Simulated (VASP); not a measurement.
# NaPt2 (Fd-3m) in VASP: further runs

The runs below take NaPt2 through single point, with r2SCAN.

All numbers are computed with VASP 6.6.1; they aren't measurements. Logs are shortened: lines on timing, memory, paths and dates and some standing lists are left out, and cuts for length are marked.

## Step 1: The cell of the first run

The structure is cubic, space group Fd-3m (No. 227). The conventional cell has a = 7.482 Å, b = 7.482 Å, c = 7.482 Å, α = 90.00°, β = 90.00°, γ = 90.00°. Within 4.1 Å of Na (site symmetry -43m) lie 12 Pt at 3.10 Å and 4 Na at 3.24 Å. Within 3.5 Å of Pt (site symmetry -3m) lie 6 Pt at 2.65 Å and 6 Na at 3.10 Å.

## Step 2: Single point, r2SCAN

Input file POSCAR:

```
NaPt2
1.0
    0.0000000000      3.7410000000      3.7410000000
    3.7410000000      0.0000000000      3.7410000000
    3.7410000000      3.7410000000      0.0000000000
Na Pt
2 4
Direct
    0.7500000000      0.7500000000      0.7500000000
    0.5000000000      0.5000000000      0.5000000000
    0.1250000000      0.1250000000      0.1250000000
    0.6250000000      0.1250000000      0.1250000000
    0.1250000000      0.1250000000      0.6250000000
    0.1250000000      0.6250000000      0.1250000000
```

Input file INCAR.step1:

```
SYSTEM = NaPt2
  PREC = Accurate
  ENCUT = 520
  ISMEAR = 1
  SIGMA = 0.15
  LREAL = .FALSE.
  LASPH = .TRUE.
  NELM = 60
  NBANDS = 36
  GGA = PE
  ALGO = Normal
  EDIFF = 1E-4
  LWAVE = .TRUE.
  LCHARG = .FALSE.
```

Input file INCAR.step2:

```
SYSTEM = NaPt2
  PREC = Accurate
  ENCUT = 520
  EDIFF = 1E-6
  ISMEAR = 1
  SIGMA = 0.15
  LREAL = .FALSE.
  LASPH = .TRUE.
  NELM = 60
  ALGO = Normal
  ISIF = 2
  LWAVE = .FALSE.
  LCHARG = .FALSE.
  METAGGA = R2SCAN
  LMIXTAU = .TRUE.
  NBANDS = 36
  ISTART = 1
```

Input file KPOINTS:

```
Automatic mesh
0
G
  6 6 6
  0 0 0
```

Potentials or basis: VASP PAW PBE potentials, release 64 (Na_pv, Pt).

The run is started by

```
$ cat potpaw_PBE.64/Na_pv/POTCAR potpaw_PBE.64/Pt/POTCAR > POTCAR
$ cp INCAR.step1 INCAR
$ mpirun -np 1 vasp_std > vasp.out
$ cp INCAR.step2 INCAR
$ mpirun -np 1 vasp_std > vasp.out
```

OUTCAR:

```text
SYSTEM = NaPt2
   PREC = Accurate
   ENCUT = 520
   EDIFF = 1E-6
   ISMEAR = 1
   LREAL = .FALSE.
   LASPH = .TRUE.
   NELM = 60
   ISIF = 2
   METAGGA = R2SCAN
   ISTART = 1

 ion  position               nearest neighbor table
   1  0.750  0.750  0.750-   4 3.10   5 3.10   6 3.10   3 3.10   4 3.10   6 3.10   3 3.10   4 3.10
                             5 3.10   3 3.10   5 3.10   6 3.10
   2  0.500  0.500  0.500-   3 3.10   5 3.10   6 3.10   3 3.10   4 3.10   5 3.10   3 3.10   4 3.10
                             6 3.10   4 3.10   5 3.10   6 3.10
   3  0.125  0.125  0.125-   4 2.65   5 2.65   6 2.65   5 2.65   6 2.65   4 2.65   2 3.10   1 3.10
                             2 3.10   1 3.10   2 3.10   1 3.10
   4  0.625  0.125  0.125-   3 2.65   5 2.65   6 2.65   3 2.65   5 2.65   6 2.65   1 3.10   2 3.10
                             1 3.10   2 3.10   1 3.10   2 3.10
   5  0.125  0.125  0.625-   3 2.65   3 2.65   4 2.65   6 2.65   6 2.65   4 2.65   1 3.10   2 3.10
                             2 3.10   1 3.10   2 3.10   1 3.10
   6  0.125  0.625  0.125-   3 2.65   5 2.65   3 2.65   4 2.65   5 2.65   4 2.65   1 3.10   1 3.10
                             2 3.10   1 3.10   2 3.10   2 3.10

  LATTYP: Found a face centered cubic cell.
 ALAT       =     7.4820000000

  Lattice vectors:

 A1 = (   0.0000000000,   3.7410000000,   3.7410000000)
 A2 = (   3.7410000000,   0.0000000000,   3.7410000000)
 A3 = (   3.7410000000,   3.7410000000,   0.0000000000)

Analysis of symmetry for initial positions (statically):
=====================================================================
 Subroutine PRICEL returns:
 Original cell was already a primitive cell.

 Routine SETGRP: Setting up the symmetry group for a
 face centered cubic supercell.

 Subroutine GETGRP returns: Found 48 space group operations
 (whereof 24 operations were pure point group operations)
 out of a pool of 48 trial point group operations.

The static configuration has the point symmetry T_d .
 The point group associated with its full space group is O_h .

Analysis of symmetry for dynamics (positions and initial velocities):
=====================================================================
 Subroutine PRICEL returns:
 Original cell was already a primitive cell.

 Routine SETGRP: Setting up the symmetry group for a
 face centered cubic supercell.

 Subroutine GETGRP returns: Found 48 space group operations
 (whereof 24 operations were pure point group operations)
 out of a pool of 48 trial point group operations.

The dynamic configuration has the point symmetry T_d .
 The point group associated with its full space group is O_h .

 Subroutine INISYM returns: Found 48 space group operations
 (whereof 24 operations are pure point group operations),
 and found     1 'primitive' translations

----------------------------------------------------------------------------------------

                                     Primitive cell

  volume of cell :     104.7112

  direct lattice vectors                    reciprocal lattice vectors
     0.000000000  3.741000000  3.741000000    -0.133654103  0.133654103  0.133654103
     3.741000000  0.000000000  3.741000000     0.133654103 -0.133654103  0.133654103
     3.741000000  3.741000000  0.000000000     0.133654103  0.133654103 -0.133654103

  length of vectors
     5.290572937  5.290572937  5.290572937     0.231495697  0.231495697  0.231495697

  position of ions in fractional coordinates (direct lattice)
     0.750000000  0.750000000  0.750000000
     0.500000000  0.500000000  0.500000000
     0.125000000  0.125000000  0.125000000
     0.625000000  0.125000000  0.125000000
     0.125000000  0.125000000  0.625000000
     0.125000000  0.625000000  0.125000000

  ion indices of the primitive-cell ions
   primitive index   ion index
                 1           1
                 2           2
                 3           3
                 4           4
                 5           5
                 6           6

----------------------------------------------------------------------------------------

 KPOINTS: Automatic mesh

Automatic generation of k-mesh.
 Grid dimensions read from file:
 generate k-points for:    6    6    6

 Generating k-lattice:

  Cartesian coordinates                     Fractional coordinates (reciprocal lattice)
    -0.022275684  0.022275684  0.022275684     0.166666667  0.000000000  0.000000000
     0.022275684 -0.022275684  0.022275684     0.000000000  0.166666667  0.000000000
     0.022275684  0.022275684 -0.022275684     0.000000000  0.000000000  0.166666667

  Length of vectors
     0.038582616  0.038582616  0.038582616

  Shift w.r.t. Gamma in fractional coordinates (k-lattice)
     0.000000000  0.000000000  0.000000000

 Subroutine IBZKPT returns following result:
 ===========================================

 Found     16 irreducible k-points:

 Following reciprocal coordinates:
            Coordinates               Weight
  0.000000  0.000000  0.000000      1.000000
  0.166667  0.000000  0.000000      8.000000
  0.333333  0.000000  0.000000      8.000000
  0.500000  0.000000  0.000000      4.000000
  0.166667  0.166667  0.000000      6.000000
  0.333333  0.166667  0.000000     24.000000
[... 8 lines left out ...]
 -0.333333  0.333333  0.166667     24.000000
 -0.333333  0.500000  0.166667     12.000000
   k-points           NKPTS =     16   k-points in BZ     NKDIM =     16   number of bands    NBANDS=     36
   number of dos      NEDOS =    301   number of ions     NIONS =      6
   total plane-waves  NPLWV =  64000
   dimension x,y,z NGX =    40 NGY =   40 NGZ =   40
   dimension x,y,z NGXF=    80 NGYF=   80 NGZF=   80
   ions per type =               2   4
   NGX,Y,Z   is equivalent  to a cutoff of  12.57, 12.57, 12.57 a.u.
   NGXF,Y,Z  is equivalent  to a cutoff of  25.14, 25.14, 25.14 a.u.
 SYSTEM =  NaPt2
   PREC   = accura    normal or accurate (medium, high low for compatibility)
   ISTART =      1    job   : 0-new  1-cont  2-samecut
   ICHARG =      0    charge: 1-file 2-atom 10-const
   ISPIN  =      1    spin polarized calculation?
   LNONCOLLINEAR =      F non collinear calculations
   LSORBIT =      F    spin-orbit coupling
   LASPH  =      T    aspherical Exc in radial PAW
   ENCUT  =  520.0 eV  38.22 Ry    6.18 a.u.   9.84  9.84  9.84*2*pi/ulx,y,z
   NELM   =     60;   NELMIN=  2; NELMDL=  0     # of ELM steps
   EDIFF  = 0.1E-05   stopping-criterion for ELM
   LREAL  =      F    real-space projection
   EDIFFG = 0.1E-04   stopping-criterion for IOM
   NSW    =      0    number of steps for IOM
   IBRION =     -1    ionic relax: 0-MD 1-quasi-New 2-CG
   NFREE  =      0    steps in history (QN), initial steepest desc. (CG)
   ISIF   =      2    stress and relaxation
   ISYM   =      2    0-nonsym 1-usesym 2-fastsym
   POTIM  = 0.5000    time-step for ionic-motion
   TEBEG  =    0.0;   TEEND  =   0.0 temperature during run
   PSTRESS=    0.0 pullay stress
   NELECT =      54.0000    total number of electrons
   NUPDOWN=      -1.0000    fix difference up-down
   EMIN   =  10.00;   EMAX   =-10.00  energy-range for DOS
   EFERMI =   0.00;   METHOD = LEGACY
   ISMEAR =     1;   SIGMA  =   0.15  broadening in eV -4-tet -1-fermi 0-gaus
   EFERMI_NEDOS =   21; number of points for ismear=-14 and -15
   IALGO  =     38    algorithm
   IMIX   =      4    mixing-type and parameters
     AMIX     =   0.40;   BMIX     =  1.00
     AMIX_MAG =   1.60;   BMIX_MAG =  1.00
  volume/ion in A,a.u.               =      17.45       117.77
  Fermi-wavevector in a.u.,A,eV,Ry     =   1.312830  2.480888 23.449936  1.723522
  Thomas-Fermi vector in A             =   2.443195
   LORBIT       =      0    0 simple, 1 ext, 2 COOP (PROOUT), +10 PAW based schemes
   METAGGA = R2SCAN    functional components
   LHFCALC =     F    Hartree Fock is set to
   AEXX    =    0.0000 exact exchange contribution
   IVDW    =     0    specifies the selected vdW correction
   LEPSILON=     F    determine dielectric tensor
   LRPA    =     F    only Hartree local field effects (RPA)
 non-spin polarized calculation
 Methfessel and Paxton  Order N= 1 SIGMA  =   0.15
  energy-cutoff  :      520.00
  volume of cell :      104.71
 maximum number of plane-waves:      2838
   NGX = 19   NGY = 19   NGZ = 19

 number of electron      54.0000011 magnetization

 Free energy of the ion-electron system (eV)
  ---------------------------------------------------
  ext. energy  EPLUGINS =         0.00000000
  ---------------------------------------------------
  free energy    TOTEN  =      -215.84870887 eV

  energy without entropy =     -215.84983540  energy(sigma->0) =     -215.84908438

 E-fermi :   6.3841     XC(G=0): -12.0310

 val. band max:        6.2180060684   @ k =  -0.3333   0.3333   0.1667
 cond. band min:       6.3913030573   @ k =   0.3333   0.1667   0.0000
 fundamental gap:      0.1732969889
 Fermi energy:         6.3841029927

 k-point     1 :       0.0000    0.0000    0.0000
  band No.  band energies     occupation
      1     -17.9230      2.00000
      2     -17.9225      2.00000
      3     -17.9225      2.00000
      4     -17.8835      2.00000
      5     -17.8830      2.00000
      6     -17.8830      2.00000
[... 28 lines left out ...]
     35      13.2624      0.00000
     36      13.2624      0.00000

 k-point     2 :       0.1667    0.0000    0.0000
  band No.  band energies     occupation
      1     -17.9238      2.00000
      2     -17.9234      2.00000
      3     -17.9221      2.00000
      4     -17.8842      2.00000
      5     -17.8824      2.00000
      6     -17.8820      2.00000
[... 28 lines left out ...]
     35      13.4719      0.00000
     36      14.3577      0.00000
[... 505 lines left out ...]
     35      14.9508      0.00000
     36      16.2556      0.00000

 k-point    16 :      -0.3333    0.5000    0.1667
  band No.  band energies     occupation
      1     -17.9321      2.00000
      2     -17.9317      2.00000
      3     -17.9033      2.00000
      4     -17.9033      2.00000
      5     -17.8749      2.00000
      6     -17.8746      2.00000
[... 28 lines left out ...]
     35      16.8904      0.00000
     36      16.8905      0.00000

------------------------ aborting loop because EDIFF is reached ----------------------------------------

  FORCE on cell =-STRESS in cart. coord.  units (eV):
  Direction    XX          YY          ZZ          XY          YZ          ZX
  --------------------------------------------------------------------------------------
  -------------------------------------------------------------------------------------
  Total        0.9997088      0.9997088      0.9997088      0.0000000      0.0000000      0.0000000
  in kB       15.2964619     15.2964619     15.2964619      0.0000000      0.0000000      0.0000000
  external PRESSURE =      15.2964619 kB  Pullay stress =       0.0000000 kB

 VOLUME and BASIS-vectors are now :
 -----------------------------------------------------------------------------
  energy-cutoff  :      520.00
  volume of cell :      104.71
      direct lattice vectors                 reciprocal lattice vectors
     0.000000000  3.741000000  3.741000000    -0.133654103  0.133654103  0.133654103
     3.741000000  0.000000000  3.741000000     0.133654103 -0.133654103  0.133654103
     3.741000000  3.741000000  0.000000000     0.133654103  0.133654103 -0.133654103

 POSITION                                       TOTAL-FORCE (eV/Angst)
 -----------------------------------------------------------------------------------
      5.61150      5.61150      5.61150        -0.000000     -0.000000     -0.000000
      3.74100      3.74100      3.74100         0.000000      0.000000      0.000000
      0.93525      0.93525      0.93525        -0.000000     -0.000000      0.000000
      0.93525      2.80575      2.80575        -0.000000     -0.000000      0.000000
      2.80575      2.80575      0.93525        -0.000000     -0.000000      0.000000
      2.80575      0.93525      2.80575        -0.000000     -0.000000      0.000000
 -----------------------------------------------------------------------------------
    total drift:                                0.000000     -0.000000      0.000000

  FREE ENERGIE OF THE ION-ELECTRON SYSTEM (eV)
  ---------------------------------------------------
  free  energy   TOTEN  =      -215.8487088710 eV

  energy  without entropy=     -215.8498354024  energy(sigma->0) =     -215.84908438
```

Wall time 1.7 min (1 thread of Intel Xeon 6975P-C (Granite Rapids), shared host); peak memory 0.27 GiB.

What came out:

| Quantity | Value |
| --- | --- |
| Free energy | -215.8487 eV |
| Pressure | 1.5 GPa |
| Band gap on the k mesh | zero (bands 27 and 28 overlap by 2.37 eV) |

Levels at points of the mesh, in eV from the Fermi level:
```
           k point  band 24  band 25  band 26  band 27  band 28  band 29  band 30  band 31
(0.00, 0.00, 0.00)    -1.00     1.25     1.31     1.31     1.31     2.09     2.09     2.09
(0.50, 0.00, 0.00)    -1.30    -1.28    -1.00    -1.00     1.31     2.06     3.32     3.32
(0.50, 0.50, 0.00)    -2.38    -1.28    -1.28    -1.06    -1.06     2.51     2.51     3.13
```

Caveat: the PAW data sets were made with another functional, which shifts forces and pressure a little; spin-orbit coupling is left out, which moves the levels of the heavy elements.

## Step 3: Single point, r2SCAN

This run uses another cell than the first one, of 17.80 Å³/atom.

POSCAR: that of step 2 with these lines changed.

```diff
@@ -2,5 +2,5 @@
 1.0
-    0.0000000000      3.7410000000      3.7410000000
-    3.7410000000      0.0000000000      3.7410000000
-    3.7410000000      3.7410000000      0.0000000000
+    0.0000000000      3.7657755565      3.7657755565
+    3.7657755565      0.0000000000      3.7657755565
+    3.7657755565      3.7657755565      0.0000000000
 Na Pt
```

Input file INCAR.step1:

```
  PREC = Accurate
  ENCUT = 520
  ISMEAR = 1
  SIGMA = 0.15
  LREAL = False
  LASPH = True
  NELM = 60
  NBANDS = 36
  GGA = PE
  ALGO = Normal
  EDIFF = 1E-4
  LWAVE = True
  LCHARG = False
```

Input file INCAR.step2:

```
  PREC = Accurate
  ENCUT = 520
  EDIFF = 1E-7
  ISMEAR = 1
  SIGMA = 0.15
  LREAL = False
  LASPH = True
  NELM = 60
  ALGO = Normal
  ISIF = 2
  LWAVE = False
  LCHARG = False
  METAGGA = R2SCAN
  LMIXTAU = True
  NBANDS = 36
  ISTART = 1
```

Input file KPOINTS:

```
Automatic mesh
0
Gamma
  6 6 6
```

Potentials or basis: VASP PAW PBE potentials, release 64 (Na_pv, Pt).

The run is started by

```
$ cat potpaw_PBE.64/Na_pv/POTCAR potpaw_PBE.64/Pt/POTCAR > POTCAR
$ cp INCAR.step1 INCAR
$ mpirun -np 1 vasp_std > vasp.out
$ cp INCAR.step2 INCAR
$ mpirun -np 1 vasp_std > vasp.out
```

Run time: 1.7 min. Hardware: 1 thread of Intel Xeon 6975P-C (Granite Rapids), shared host; peak memory 0.27 GiB.

It converged, with:

```
Free energy            : -215.8503 eV
Pressure               : -1.2 GPa
Band gap on the k mesh : zero (bands 27 and 28 overlap by 2.30 eV)
```

Levels at points of the mesh, in eV from the Fermi level:
```tsv
k point	band 25	band 26	band 27	band 28	band 29	band 30
(0.00, 0.00, 0.00)	1.26	1.26	1.26	1.26	2.12	2.12
(0.50, 0.00, 0.00)	-1.25	-0.98	-0.98	1.26	2.05	3.32
(0.50, 0.50, 0.00)	-1.24	-1.24	-1.03	-1.03	2.50	2.50
```

Caveat: the PAW data sets were made with another functional, which shifts forces and pressure a little; spin-orbit coupling is left out, which moves the levels of the heavy elements.
